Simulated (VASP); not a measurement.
# B2O3: Born charges and dielectric tensor with LDA

Crystal: B2O3.

```xyz
10
Lattice="3.8875 -2.2890 0.0000 3.8875 2.2890 0.0000 0.0000 0.0000 4.0992" Properties=species:S:1:pos:R:3 pbc="T T T"
B     1.2844    0.7314    2.3268
B     6.4906   -0.7314    0.2771
B     1.2844   -0.7314    0.2771
B     6.4906    0.7314    2.3268
O     3.8875   -1.1626    2.0472
O     3.8875    1.1626    4.0968
O     6.1499   -0.5965    1.7175
O     1.6251    0.5965    3.7671
O     6.1499    0.5965    3.7671
O     1.6251   -0.5965    1.7175
```

The cell is a database's computed one.

```yaml
Program: VASP 6.6.1
Task: Born charges and dielectric tensor
Functional: LDA
Potentials_or_basis: VASP PAW LDA potentials, release 64 (B, O)
Cutoff: 600 eV
k_mesh: 6 × 6 × 6
Occupations: gaussian, width 0.02 eV
Spin: no spin polarisation
Further_INCAR_settings: ALGO = Normal; EDIFF = 1e-08; IBRION = 8; NSW = 1
```

```json
{
  "Band gap on the k mesh": "8.57 eV, indirect (least direct gap 8.86 eV)",
  "Electronic dielectric tensor (diagonal)": "3.11, 2.96, 3.00",
  "Born charges (mean of the diagonal)": "B +2.56; O -1.72, -1.71 e",
  "Highest phonon frequency at Γ, LO-TO splitting left out": "1268 cm⁻¹"
}
```

Levels at points of the mesh, in eV from the valence-band top:
```tsv
k point	band 22	band 23	band 24	band 25	band 26	band 27
(0.00, 0.00, 0.00)	-0.68	-0.35	-0.28	8.57	8.98	9.48
(0.50, 0.00, 0.00)	-0.85	-0.49	-0.25	9.51	9.62	9.72
(0.50, 0.50, 0.00)	-0.84	-0.81	-0.47	9.12	9.48	9.58
(0.00, 0.00, 0.50)	-0.87	-0.05	-0.05	8.98	8.98	10.65
(0.50, 0.00, 0.50)	-0.58	-0.38	-0.38	9.44	9.44	10.27
(0.50, 0.50, 0.50)	-1.36	-0.57	-0.57	9.34	9.34	9.58
```

Phonon frequencies in cm⁻¹ (negative: imaginary):
| q point | frequencies |
| --- | --- |
| (0.000, 0.000, 0.000) | 0 0 0 283 293 326 380 445 517 550 582 587 677 707 715 804 832 837 879 880 888 898 923 970 1007 1059 1123 1194 1268 1268 |

Electronic dielectric tensor:
```
3.11 0.00 0.00
0.00 2.96 0.00
0.00 0.00 3.00
```

Born effective charge tensors (e):
atom 1, B
```
 2.86 -0.18  0.11
 0.13  2.38 -0.05
-0.05 -0.02  2.45
```
atom 2, B
```
 2.86 -0.18 -0.11
 0.13  2.38  0.05
 0.05  0.02  2.45
```
atom 3, B
```
 2.86  0.18  0.11
-0.13  2.38  0.05
-0.05  0.02  2.45
```
atom 4, B
```
 2.86  0.18 -0.11
-0.13  2.38 -0.05
 0.05 -0.02  2.45
```
atom 5, O
```
-2.93  0.00  0.00
 0.00 -1.11  0.04
 0.00  0.02 -1.10
```
atom 6, O
```
-2.93  0.00  0.00
 0.00 -1.11 -0.04
 0.00 -0.02 -1.10
```
atom 7, O
```
-1.40 -0.49  0.38
-0.51 -1.83 -0.10
 0.24 -0.16 -1.90
```
atom 8, O
```
-1.40 -0.49 -0.38
-0.51 -1.83  0.10
-0.24  0.16 -1.90
```
atom 9, O
```
-1.40  0.49  0.38
 0.51 -1.83  0.10
 0.24  0.16 -1.90
```
atom 10, O
```
-1.40  0.49 -0.38
 0.51 -1.83 -0.10
-0.24 -0.16 -1.90
```

Run time: 92 min on 1 thread of AMD EPYC 7R13 Processor (Zen 3), with other jobs on the host, peak memory 0.69 GiB.

A k mesh can miss the band edges. A hybrid or GW would open this gap; LDA tends to underestimate it.
